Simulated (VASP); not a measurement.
# ReB2 (P6_3/mmc) in VASP: single point with r2SCAN

Aim: the single point of ReB2 with r2SCAN.

All numbers are computed with VASP 6.6.1; they aren't measurements. Logs are shortened: lines on timing, memory, paths and dates and some standing lists are left out, and cuts for length are marked.

### 1 The cell of the first run

Symmetry: P6_3/mmc, No. 194, hexagonal system. The conventional cell has a = 2.904 Å, b = 2.904 Å, c = 7.458 Å, α = 90.00°, β = 90.00°, γ = 120.00°. Re (site symmetry -6m2) has 8 B at 2.22 to 2.25 Å and 6 Re at 2.90 Å within 3.0 Å. B (site symmetry 3m) has 3 B at 1.82 Å and 4 Re at 2.22 to 2.25 Å within 2.4 Å.

### 2 Single point, r2SCAN

Input file POSCAR:

```
ReB2
1.0
    2.9035430452      0.0000000000      0.0000000000
   -1.4517715226      2.5145420381      0.0000000000
    0.0000000000      0.0000000000      7.4583955314
Re B
2 4
Direct
    0.3333333333      0.6666666667      0.2500000000
    0.6666666667      0.3333333333      0.7500000000
    0.3333333333      0.6666666667      0.5481052502
    0.6666666667      0.3333333333      0.0481052502
    0.3333333333      0.6666666667      0.9518947498
    0.6666666667      0.3333333333      0.4518947498
```

Input file INCAR.step1:

```
SYSTEM = ReB2
  ALGO = Normal
  EDIFF = 1E-4
  ENCUT = 520
  GGA = PE
  ISMEAR = 0
  LASPH = .TRUE.
  LCHARG = .FALSE.
  LREAL = .FALSE.
  LWAVE = .TRUE.
  NBANDS = 22
  NELM = 100
  PREC = Accurate
  SIGMA = 0.1
```

Input file INCAR.step2:

```
SYSTEM = ReB2
  ALGO = Normal
  EDIFF = 1E-6
  ENCUT = 520
  ISIF = 2
  ISMEAR = 0
  ISTART = 1
  LASPH = .TRUE.
  LCHARG = .TRUE.
  LELF = .TRUE.
  LMIXTAU = .TRUE.
  LREAL = .FALSE.
  LVHAR = .TRUE.
  LWAVE = .FALSE.
  METAGGA = R2SCAN
  NBANDS = 22
  NELM = 100
  PREC = Accurate
  SIGMA = 0.1
```

Input file KPOINTS:

```
k-points
0
G
  21 21 8
  0 0 0
```

Potentials or basis: VASP PAW PBE potentials, release 64 (Re, B).

Launch:

```sh
$ cat potpaw_PBE.64/Re/POTCAR potpaw_PBE.64/B/POTCAR > POTCAR
$ cp INCAR.step1 INCAR
$ mpirun -np 1 vasp_std > vasp.out
$ cp INCAR.step2 INCAR
$ mpirun -np 1 vasp_std > vasp.out
```

OUTCAR:

```text
SYSTEM = ReB2
   EDIFF = 1E-6
   ENCUT = 520
   ISIF = 2
   ISMEAR = 0
   ISTART = 1
   LASPH = .TRUE.
   LREAL = .FALSE.
   METAGGA = R2SCAN
   NELM = 100
   PREC = Accurate

 ion  position               nearest neighbor table
   1  0.333  0.667  0.250-   3 2.22   5 2.22   4 2.25   6 2.25   4 2.25   6 2.25   4 2.25   6 2.25

   2  0.667  0.333  0.750-   4 2.22   6 2.22   3 2.25   5 2.25   3 2.25   5 2.25   5 2.25   3 2.25

   3  0.333  0.667  0.548-   6 1.82   6 1.82   6 1.82   1 2.22   2 2.25   2 2.25   2 2.25
   4  0.667  0.333  0.048-   5 1.82   5 1.82   5 1.82   2 2.22   1 2.25   1 2.25   1 2.25
   5  0.333  0.667  0.952-   4 1.82   4 1.82   4 1.82   1 2.22   2 2.25   2 2.25   2 2.25
   6  0.667  0.333  0.452-   3 1.82   3 1.82   3 1.82   2 2.22   1 2.25   1 2.25   1 2.25

  LATTYP: Found a hexagonal cell.
 ALAT       =     2.9035430452
 C/A-ratio  =     2.5687222181

  Lattice vectors:

 A1 = (   2.9035430452,   0.0000000000,   0.0000000000)
 A2 = (  -1.4517715226,   2.5145420381,   0.0000000000)
 A3 = (   0.0000000000,   0.0000000000,   7.4583955314)

Analysis of symmetry for initial positions (statically):
=====================================================================
 Subroutine PRICEL returns:
 Original cell was already a primitive cell.

 Routine SETGRP: Setting up the symmetry group for a
 hexagonal supercell.

 Subroutine GETGRP returns: Found 24 space group operations
 (whereof 12 operations were pure point group operations)
 out of a pool of 24 trial point group operations.

The static configuration has the point symmetry D_3d.
 The point group associated with its full space group is D_6h.

Analysis of symmetry for dynamics (positions and initial velocities):
=====================================================================
 Subroutine PRICEL returns:
 Original cell was already a primitive cell.

 Routine SETGRP: Setting up the symmetry group for a
 hexagonal supercell.

 Subroutine GETGRP returns: Found 24 space group operations
 (whereof 12 operations were pure point group operations)
 out of a pool of 24 trial point group operations.

The dynamic configuration has the point symmetry D_3d.
 The point group associated with its full space group is D_6h.

 Subroutine INISYM returns: Found 24 space group operations
 (whereof 12 operations are pure point group operations),
 and found     1 'primitive' translations

----------------------------------------------------------------------------------------

                                     Primitive cell

  volume of cell :      54.4544

  direct lattice vectors                    reciprocal lattice vectors
     2.903543045  0.000000000  0.000000000     0.344406811  0.198843365  0.000000000
    -1.451771523  2.514542038  0.000000000     0.000000000  0.397686730  0.000000000
     0.000000000  0.000000000  7.458395531     0.000000000  0.000000000  0.134077094

  length of vectors
     2.903543045  2.903543045  7.458395531     0.397686730  0.397686730  0.134077094

  position of ions in fractional coordinates (direct lattice)
     0.333333333  0.666666667  0.250000000
     0.666666667  0.333333333  0.750000000
     0.333333333  0.666666667  0.548105250
     0.666666667  0.333333333  0.048105250
     0.333333333  0.666666667  0.951894750
     0.666666667  0.333333333  0.451894750

  ion indices of the primitive-cell ions
   primitive index   ion index
                 1           1
                 2           2
                 3           3
                 4           4
                 5           5
                 6           6

----------------------------------------------------------------------------------------

 KPOINTS: k-points

Automatic generation of k-mesh.
 Grid dimensions read from file:
 generate k-points for:   21   21    8

 Generating k-lattice:

  Cartesian coordinates                     Fractional coordinates (reciprocal lattice)
     0.016400324  0.009468732  0.000000000     0.047619048  0.000000000  0.000000000
     0.000000000  0.018937463  0.000000000     0.000000000  0.047619048  0.000000000
     0.000000000  0.000000000  0.016759637     0.000000000  0.000000000  0.125000000

  Length of vectors
     0.018937463  0.018937463  0.016759637

  Shift w.r.t. Gamma in fractional coordinates (k-lattice)
     0.000000000  0.000000000  0.000000000

 Subroutine IBZKPT returns following result:
 ===========================================

 Found    240 irreducible k-points:

 Following reciprocal coordinates:
            Coordinates               Weight
  0.000000  0.000000  0.000000      1.000000
  0.047619 -0.000000  0.000000      6.000000
  0.095238 -0.000000  0.000000      6.000000
  0.142857 -0.000000  0.000000      6.000000
  0.190476 -0.000000  0.000000      6.000000
  0.238095 -0.000000  0.000000      6.000000
[... 16 lines left out ...]
  0.142857  0.095238  0.000000     12.000000
  0.190476  0.095238  0.000000     12.000000
 [... further k-points ...]
   k-points           NKPTS =    240   k-points in BZ     NKDIM =    240   number of bands    NBANDS=     22
   number of dos      NEDOS =    301   number of ions     NIONS =      6
   total plane-waves  NPLWV =  32256
   dimension x,y,z NGX =    24 NGY =   24 NGZ =   56
   dimension x,y,z NGXF=    48 NGYF=   48 NGZF=  112
   ions per type =               2   4
   NGX,Y,Z   is equivalent  to a cutoff of  13.74, 13.74, 12.48 a.u.
   NGXF,Y,Z  is equivalent  to a cutoff of  27.48, 27.48, 24.96 a.u.
 SYSTEM =  ReB2
   PREC   = accura    normal or accurate (medium, high low for compatibility)
   ISTART =      1    job   : 0-new  1-cont  2-samecut
   ICHARG =      0    charge: 1-file 2-atom 10-const
   ISPIN  =      1    spin polarized calculation?
   LNONCOLLINEAR =      F non collinear calculations
   LSORBIT =      F    spin-orbit coupling
   LASPH  =      T    aspherical Exc in radial PAW
   ENCUT  =  520.0 eV  38.22 Ry    6.18 a.u.   5.40  5.40 13.87*2*pi/ulx,y,z
   NELM   =    100;   NELMIN=  2; NELMDL=  0     # of ELM steps
   EDIFF  = 0.1E-05   stopping-criterion for ELM
   LREAL  =      F    real-space projection
   EDIFFG = 0.1E-04   stopping-criterion for IOM
   NSW    =      0    number of steps for IOM
   IBRION =     -1    ionic relax: 0-MD 1-quasi-New 2-CG
   NFREE  =      0    steps in history (QN), initial steepest desc. (CG)
   ISIF   =      2    stress and relaxation
   ISYM   =      2    0-nonsym 1-usesym 2-fastsym
   POTIM  = 0.5000    time-step for ionic-motion
   TEBEG  =    0.0;   TEEND  =   0.0 temperature during run
   PSTRESS=    0.0 pullay stress
   NELECT =      26.0000    total number of electrons
   NUPDOWN=      -1.0000    fix difference up-down
   EMIN   =  10.00;   EMAX   =-10.00  energy-range for DOS
   EFERMI =   0.00;   METHOD = LEGACY
   ISMEAR =     0;   SIGMA  =   0.10  broadening in eV -4-tet -1-fermi 0-gaus
   EFERMI_NEDOS =   21; number of points for ismear=-14 and -15
   IALGO  =     38    algorithm
   IMIX   =      4    mixing-type and parameters
     AMIX     =   0.40;   BMIX     =  1.00
     AMIX_MAG =   1.60;   BMIX_MAG =  1.00
  volume/ion in A,a.u.               =       9.08        61.25
  Fermi-wavevector in a.u.,A,eV,Ry     =   1.279544  2.417987 22.275891  1.637232
  Thomas-Fermi vector in A             =   2.412023
   LORBIT       =      0    0 simple, 1 ext, 2 COOP (PROOUT), +10 PAW based schemes
   METAGGA = R2SCAN    functional components
   LHFCALC =     F    Hartree Fock is set to
   AEXX    =    0.0000 exact exchange contribution
   IVDW    =     0    specifies the selected vdW correction
   LEPSILON=     F    determine dielectric tensor
   LRPA    =     F    only Hartree local field effects (RPA)
 non-spin polarized calculation
 Gauss-broadening in eV      SIGMA  =   0.10
  energy-cutoff  :      520.00
  volume of cell :       54.45
 maximum number of plane-waves:      1504
 NGX is ok and might be reduce to    24
   NGX = 11   NGY = 11   NGZ = 27

 number of electron      25.9999999 magnetization

 Free energy of the ion-electron system (eV)
  ---------------------------------------------------
  ext. energy  EPLUGINS =         0.00000000
  ---------------------------------------------------
  free energy    TOTEN  =      -136.92410849 eV

  energy without entropy =     -136.91812368  energy(sigma->0) =     -136.92111608

 E-fermi :   7.9771     XC(G=0): -14.1798

 val. band max:        7.9761763730   @ k =   0.3333   0.0476   0.2500
 cond. band min:       7.9843811190   @ k =   0.1905   0.1429   0.2500
 fundamental gap:      0.0082047460
 Fermi energy:         7.9770587159

 k-point     1 :       0.0000    0.0000    0.0000
  band No.  band energies     occupation
      1      -7.0818      2.00000
      2      -4.7944      2.00000
      3      -2.5214      2.00000
      4       0.6955      2.00000
      5       4.2277      2.00000
      6       4.2848      2.00000
[... 14 lines left out ...]
     21      15.0778      0.00000
     22      15.0778      0.00000

 k-point     2 :       0.0476   -0.0000    0.0000
  band No.  band energies     occupation
      1      -7.0296      2.00000
      2      -4.7642      2.00000
      3      -2.4447      2.00000
      4       0.7615      2.00000
      5       4.1256      2.00000
      6       4.2004      2.00000
[... 14 lines left out ...]
     21      15.0770      0.00000
     22      15.2355      0.00000

 k-point     3 :       0.0952   -0.0000    0.0000
  band No.  band energies     occupation
      1      -6.8745      2.00000
      2      -4.6736      2.00000
      3      -2.2196      2.00000
      4       0.9527      2.00000
      5       3.7296      2.00000
      6       4.0809      2.00000
[... 14 lines left out ...]
     21      15.0418      0.00000
     22      15.6852      0.00000

 k-point     4 :       0.1429   -0.0000    0.0000
  band No.  band energies     occupation
      1      -6.6205      2.00000
      2      -4.5230      2.00000
      3      -1.8618      2.00000
      4       1.2457      2.00000
      5       3.2072      2.00000
      6       3.7786      2.00000
[... 14 lines left out ...]
     21      14.9642      0.00000
     22      16.3740      0.00000

 k-point     5 :       0.1905   -0.0000    0.0000
  band No.  band energies     occupation
      1      -6.2740      2.00000
      2      -4.3129      2.00000
      3      -1.4000      2.00000
      4       1.5872      2.00000
      5       2.6157      2.00000
      6       3.2873      2.00000
[... 14 lines left out ...]
     21      15.0128      0.00000
     22      17.2452      0.00000

 k-point     6 :       0.2381   -0.0000    0.0000
  band No.  band energies     occupation
      1      -5.8427      2.00000
      2      -4.0442      2.00000
      3      -0.8809      2.00000
      4       1.8513      2.00000
      5       1.9825      2.00000
      6       2.7267      2.00000
[... 14 lines left out ...]
     21      15.4496      0.00000
     22      17.5447      0.00000

 k-point     7 :       0.2857   -0.0000    0.0000
  band No.  band energies     occupation
      1      -5.3363      2.00000
      2      -3.7178      2.00000
      3      -0.3757      2.00000
      4       1.3248      2.00000
      5       1.6722      2.00000
      6       2.4128      2.00000
[... 324 lines left out ...]
      6       2.1525      2.00000
[... 14 lines left out ...]
     21      15.8215      0.00000
     22      16.5413      0.00000

 k-point    21 :       0.4762    0.0476    0.0000
  band No.  band energies     occupation
      1      -2.9181      2.00000
      2      -1.6973      2.00000
      3      -1.4095      2.00000
      4      -1.2005      2.00000
      5       0.7170      2.00000
      6       2.1225      2.00000
[... 14 lines left out ...]
     21      15.9538      0.00000
     22      16.5646      0.00000

 k-point    22 :       0.0952    0.0952    0.0000
  band No.  band energies     occupation
      1      -6.4703      2.00000
      2      -4.4328      2.00000
      3      -1.6534      2.00000
      4       1.4152      2.00000
      5       2.9788      2.00000
      6       3.6080      2.00000
[... 14 lines left out ...]
     21      15.3136      0.00000
     22      16.3641      0.00000

 k-point    23 :       0.1429    0.0952    0.0000
  band No.  band energies     occupation
      1      -6.1271      2.00000
      2      -4.2228      2.00000
      3      -1.2005      2.00000
      4       1.7500      2.00000
      5       2.4798      2.00000
      6       3.1512      2.00000
[... 14 lines left out ...]
     21      15.4535      0.00000
     22      16.9887      0.00000

 k-point    24 :       0.1905    0.0952    0.0000
  band No.  band energies     occupation
      1      -5.6992      2.00000
      2      -3.9539      2.00000
      3      -0.6848      2.00000
      4       1.9306      2.00000
      5       2.0192      2.00000
      6       2.6230      2.00000
[... 14 lines left out ...]
     21      15.7421      0.00000
     22      17.5011      0.00000

 [... further k-points ...]
[... 5 lines left out ...]
  --------------------------------------------------------------------------------------
  -------------------------------------------------------------------------------------
  Total        0.4366236      0.4366236      0.7739146      0.0000000      0.0000000      0.0000000
  in kB       12.8465105     12.8465104     22.7704186      0.0000000      0.0000000      0.0000000
  external PRESSURE =      16.1544798 kB  Pullay stress =       0.0000000 kB

 VOLUME and BASIS-vectors are now :
 -----------------------------------------------------------------------------
  energy-cutoff  :      520.00
  volume of cell :       54.45
      direct lattice vectors                 reciprocal lattice vectors
     2.903543045  0.000000000  0.000000000     0.344406811  0.198843365  0.000000000
    -1.451771523  2.514542038  0.000000000     0.000000000  0.397686730  0.000000000
     0.000000000  0.000000000  7.458395531     0.000000000  0.000000000  0.134077094

 POSITION                                       TOTAL-FORCE (eV/Angst)
 -----------------------------------------------------------------------------------
     -0.00000      1.67636      1.86460        -0.000000      0.000000     -0.000000
      1.45177      0.83818      5.59380         0.000000     -0.000000     -0.000000
     -0.00000      1.67636      4.08799         0.000000     -0.000000     -0.019644
      1.45177      0.83818      0.35879        -0.000000      0.000000     -0.019644
     -0.00000      1.67636      7.09961         0.000000     -0.000000      0.019644
      1.45177      0.83818      3.37041        -0.000000      0.000000      0.019644
 -----------------------------------------------------------------------------------
    total drift:                               -0.000000      0.000000     -0.000000

  FREE ENERGIE OF THE ION-ELECTRON SYSTEM (eV)
  ---------------------------------------------------
  free  energy   TOTEN  =      -136.9241084914 eV

  energy  without entropy=     -136.9181236752  energy(sigma->0) =     -136.92111608
```

Wall time 6.6 min (1 thread of Intel Xeon 6975P-C (Granite Rapids), shared host); peak memory 0.37 GiB.

Results:

| Property | Result |
| --- | --- |
| Free energy | -136.9241 eV |
| Pressure | 1.6 GPa |
| Largest force | 0.020 eV/Å |
| Band gap on the k mesh | zero (bands 13 and 14 overlap by 3.09 eV) |

Forces on the atoms (eV/Å):
```
Re   0.000  0.000  0.000
Re   0.000  0.000  0.000
B    0.000  0.000 -0.020
B    0.000  0.000 -0.020
B    0.000  0.000  0.020
B    0.000  0.000  0.020
```

Stress tensor (GPa, compression positive):
```
1.28 0.00 0.00
0.00 1.28 0.00
0.00 0.00 2.28
```

Levels at points of the mesh, in eV from the Fermi level:
```tsv
k point	band 10	band 11	band 12	band 13	band 14	band 15	band 16	band 17
(0.00, 0.00, 0.00)	-2.46	-2.30	-2.30	0.12	0.12	2.56	2.56	4.26
(0.00, 0.00, 0.50)	-2.81	-1.11	-1.11	-1.11	-1.11	4.01	4.01	4.01
```

Caveat: the PAW data sets were made with another functional, which shifts forces and pressure a little; spin-orbit coupling is left out, which moves the levels of the heavy elements.
